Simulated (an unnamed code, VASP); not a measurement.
# Cross-check of ZrO2 between VASP and the unnamed code, part 3 of 3

Aim: how closely do two programs agree when they are given the same cell, functional and k mesh?

VASP 6.6.1 and the unnamed code.

So far. Step 2 (VASP: band structure, LDA, spin-orbit coupling): The run ends at a pressure of -7.42 GPa, with forces up to 0.051 eV/Å. Step 6 (VASP: band structure, r2SCAN, spin-orbit coupling): The run ends at a pressure of 1.25 GPa, with forces up to 0.043 eV/Å.

### 7. The unnamed code: band structure, r2SCAN, spin-orbit coupling

Level of this step: the unnamed code beside VASP: Kohn-Sham DFT, plane waves, r2SCAN, spin-orbit coupling (unnamed code).

The same cell, functional, mesh and smearing now go to the unnamed code, which takes its cutoff from its data sets.

Input file input.yaml:

```yaml
crystal:
  lattice:
    - [3.5961, 0.0, 0.0]
    - [0.0, 3.5961, 0.0]
    - [0.0, 0.0, 5.177]
  atoms:
    - { symbol: Zr, position: [0.5, 0.5, 0.5] }
    - { symbol: Zr, position: [0.0, 0.0, 0.0] }
    - { symbol: O, position: [0.5, 0.0, 0.797] }
    - { symbol: O, position: [0.5, 0.0, 0.297] }
    - { symbol: O, position: [0.0, 0.5, 0.703] }
    - { symbol: O, position: [0.0, 0.5, 0.203] }
hamiltonian:
  xc: r2scan
  pseudopotentials: { kind: paw_fr }
magnetization:
  noncollinear: true
  spin_orbit: true
kpoints:
  mp_grid: { grid: [6, 6, 4] }
  band_path:
    path:
      - [0.0, 0.0, 0.0]
      - [0.0, 0.14286, 0.0]
      - [0.0, 0.28571, 0.0]
      - [0.0, 0.5, 0.0]
      - [0.07143, 0.5, 0.0]
      - [0.28571, 0.5, 0.0]
      - [0.42857, 0.5, 0.0]
      - [0.42857, 0.42857, 0.0]
      - [0.28571, 0.28571, 0.0]
      - [0.21429, 0.21429, 0.0]
      - [0.07143, 0.07143, 0.0]
      - [0.0, 0.0, 0.0]
      - [0.0, 0.0, 0.14286]
      - [0.0, 0.0, 0.35714]
      - [0.0, 0.0, 0.5]
      - [0.0, 0.14286, 0.5]
      - [0.0, 0.28571, 0.5]
      - [0.0, 0.5, 0.5]
      - [0.07143, 0.5, 0.5]
      - [0.28571, 0.5, 0.5]
      - [0.42857, 0.5, 0.5]
      - [0.5, 0.5, 0.5]
      - [0.28571, 0.28571, 0.5]
      - [0.14286, 0.14286, 0.5]
      - [0.0, 0.5, 0.0]
      - [0.0, 0.5, 0.14286]
      - [0.0, 0.5, 0.35714]
      - [0.0, 0.5, 0.5]
      - [0.5, 0.5, 0.14286]
      - [0.5, 0.5, 0.28571]
      - [0.5, 0.5, 0.5]
    npoints: 1
scf:
  occupations: { method: gaussian, width: 0.03 }
  n_extra_bands: 18
output:
  forces: true
  stress: true
  eigenvalues: true
```

On the command line:

```console
$ dft run input.yaml --threads 4 --pin off --max-ram 9216MiB --backend cpu --events-out ev --progress --plain --runs-dir out
```

Numbers of over 12 decimals in the logs are rounded to 6 here.

Output:

```text
[...]
Crystal: 6 atoms, lattice volume = 66.949 Å³
Basis set: ecut = 500 eV, 1715 PW (Γ), exchange–correlation on 108×108×160 points (64 copies of the dense FFT grid, shifted against one another)
Bands: 66, of which v1, the nominal top of the filled ones, is band 48 counted from 1 (47 counted from 0)
[...]
k-point 1: bands = [... 44 lower, 10.9047, 10.9047, 10.9180, 10.9180, 15.7036, 15.7036, 16.2744, 16.2744, ... 14 higher]
  k-point 2: bands = [... 44 lower, 10.9565, 10.9565, 10.9565, 10.9565, 16.1145, 16.1145, 16.1145, 16.1145, ... 14 higher]
  k-point 29: bands = [... 44 lower, 10.9532, 10.9532, 10.9532, 10.9532, 16.6762, 16.6762, 16.6762, 16.6762, ... 14 higher]
[key lines of the parts left out:]
SCF converged after 8 iterations
Magnetization: |M| = 0.0000 μB,  M = (+0.0000, +0.0000, +0.0000) μB
Free energy (F): -10666.123310 eV
Fermi energy:    13.259451 eV
P = ⅓ Tr σ = 1.4698 GPa (14.698 kbar)
```

The job ended after 24 s (4 threads of Arm Neoverse V2, shared host; peak memory 0.93 GiB; 93 s of CPU time).

### 8. Comparison

What differs besides the data sets and the points named for the pairs above, as far as they apply: VASP keeps PBE cores, the unnamed code makes them for the functional; the cutoff is 500 eV in the unnamed code and 460 eV in VASP. Total energies have different zeros and are not compared.

Compared:

| quantity | unnamed code | VASP | difference |
| --- | --- | --- | --- |
| pressure (GPa) | 1.47 | 1.25 | +0.22 |
| gap over the path points (eV) | 4.555 | 4.537 | +0.018 |

Forces (eV/Å; atoms numbered as in POSCAR):

| atom | unnamed code x, y, z | VASP x, y, z |
| --- | --- | --- |
| Zr1 | 0.000, 0.000, 0.000 | 0.000, 0.000, 0.000 |
| Zr2 | 0.000, 0.000, 0.000 | 0.000, 0.000, 0.000 |
| O3 | 0.000, 0.000, 0.064 | 0.000, 0.000, 0.043 |
| O4 | 0.000, 0.000, 0.064 | 0.000, 0.000, 0.043 |
| O5 | 0.000, 0.000, -0.064 | 0.000, 0.000, -0.043 |
| O6 | 0.000, 0.000, -0.064 | 0.000, 0.000, -0.043 |

Levels at points of the path, from each program's valence-band top (eV; 8 filled, then empty):

| k (reciprocal lattice) | unnamed code | VASP |
| --- | --- | --- |
| 0.000 0.000 0.000 | -0.52 -0.52 -0.15 -0.15 -0.12 -0.12 -0.11 -0.11 4.55 4.55 5.05 5.05 5.64 5.64 | -0.52 -0.52 -0.15 -0.15 -0.12 -0.12 -0.11 -0.11 4.54 4.54 5.03 5.03 5.63 5.63 |
| 0.000 0.143 0.000 | -0.62 -0.62 -0.49 -0.49 -0.18 -0.18 -0.08 -0.08 4.88 4.88 5.17 5.17 5.54 5.54 | -0.62 -0.62 -0.49 -0.49 -0.18 -0.18 -0.08 -0.08 4.86 4.86 5.16 5.16 5.53 5.53 |
| 0.000 0.286 0.000 | -1.22 -1.22 -0.75 -0.75 -0.22 -0.22 -0.02 -0.02 5.17 5.17 5.27 5.27 5.46 5.46 | -1.23 -1.23 -0.75 -0.75 -0.23 -0.23 -0.02 -0.02 5.16 5.16 5.25 5.25 5.45 5.45 |
| 0.000 0.500 0.000 | -1.48 -1.48 -1.48 -1.48 -0.11 -0.11 -0.11 -0.11 4.94 4.94 4.94 4.94 5.90 5.90 | -1.48 -1.48 -1.48 -1.48 -0.11 -0.11 -0.11 -0.11 4.92 4.92 4.92 4.92 5.89 5.89 |
| 0.071 0.500 0.000 | -1.39 -1.39 -1.37 -1.37 -0.13 -0.13 -0.12 -0.12 4.99 4.99 4.99 4.99 5.88 5.88 | -1.40 -1.40 -1.38 -1.38 -0.13 -0.13 -0.12 -0.12 4.98 4.98 4.98 4.98 5.87 5.87 |
| 0.286 0.500 0.000 | -0.63 -0.63 -0.61 -0.61 -0.39 -0.39 -0.37 -0.37 5.47 5.47 5.47 5.47 5.70 5.70 | -0.63 -0.63 -0.61 -0.61 -0.39 -0.39 -0.37 -0.37 5.46 5.46 5.46 5.46 5.69 5.69 |
| 0.429 0.500 0.000 | -0.76 -0.76 -0.74 -0.74 -0.32 -0.32 -0.32 -0.32 5.61 5.61 5.62 5.62 5.81 5.81 | -0.77 -0.77 -0.75 -0.75 -0.33 -0.33 -0.33 -0.33 5.60 5.60 5.60 5.60 5.80 5.80 |
| 0.429 0.429 0.000 | -0.87 -0.87 -0.59 -0.59 -0.45 -0.45 -0.26 -0.26 5.56 5.56 5.61 5.61 5.79 5.79 | -0.87 -0.87 -0.59 -0.59 -0.46 -0.46 -0.27 -0.27 5.55 5.55 5.60 5.60 5.78 5.78 |
| 0.286 0.286 0.000 | -0.95 -0.95 -0.29 -0.29 -0.22 -0.22 -0.06 -0.06 5.38 5.38 5.58 5.58 5.72 5.72 | -0.95 -0.95 -0.29 -0.29 -0.23 -0.23 -0.06 -0.06 5.37 5.37 5.57 5.57 5.71 5.71 |
| 0.214 0.214 0.000 | -0.96 -0.96 -0.26 -0.26 -0.17 -0.17 0.00 0.00 5.31 5.31 5.51 5.51 5.57 5.57 | -0.96 -0.96 -0.26 -0.26 -0.17 -0.17 0.00 0.00 5.29 5.29 5.50 5.50 5.56 5.56 |

The forces differ by 10 meV/Å r.m.s., which is 49.3 % of the r.m.s. force of 0.02 eV/Å (both taken over all components). Among the levels compared (up to four filled and three empty ones at each point), filled levels agree within 8 meV and empty ones within 18 meV. The unnamed code's pressure holds a Pulay correction of 0.13 GPa; VASP's holds none.

### 9. Outcome

```json
{"r.m.s. force difference (band structure, LDA, spin-orbit coupling)": "13 meV/Å", "difference in gap over the path points (band structure, r2SCAN, spin-orbit coupling)": "0.018 eV", "r.m.s. force difference (band structure, r2SCAN, spin-orbit coupling)": "10 meV/Å"}
```

**Reading.** The r.m.s. force difference is 13 meV/Å (band structure, LDA, spin-orbit coupling), beyond the 12 meV/Å picked in this series as the mark of a large difference. For band structure, LDA, spin-orbit coupling: no further run halves the r.m.s. force difference; only the unnamed code's side was varied. 2 further runs on this material are not shown. Differences of this kind measure data sets and numerical settings, not the functional's error against experiment.

[Lines on the potential files, build, host, timing and source positions are cut from VASP's logs without a mark.]

[Logs are printed without paths, hosts, clocks, repeated set-up lines and the standing remarks that a program may print on its own settings, such as how far it seeks lower states.]

[Hosts, paths, dates, database ids (printed as entryN), source tags and the programs' standing remarks are cut or masked in the printed files.]
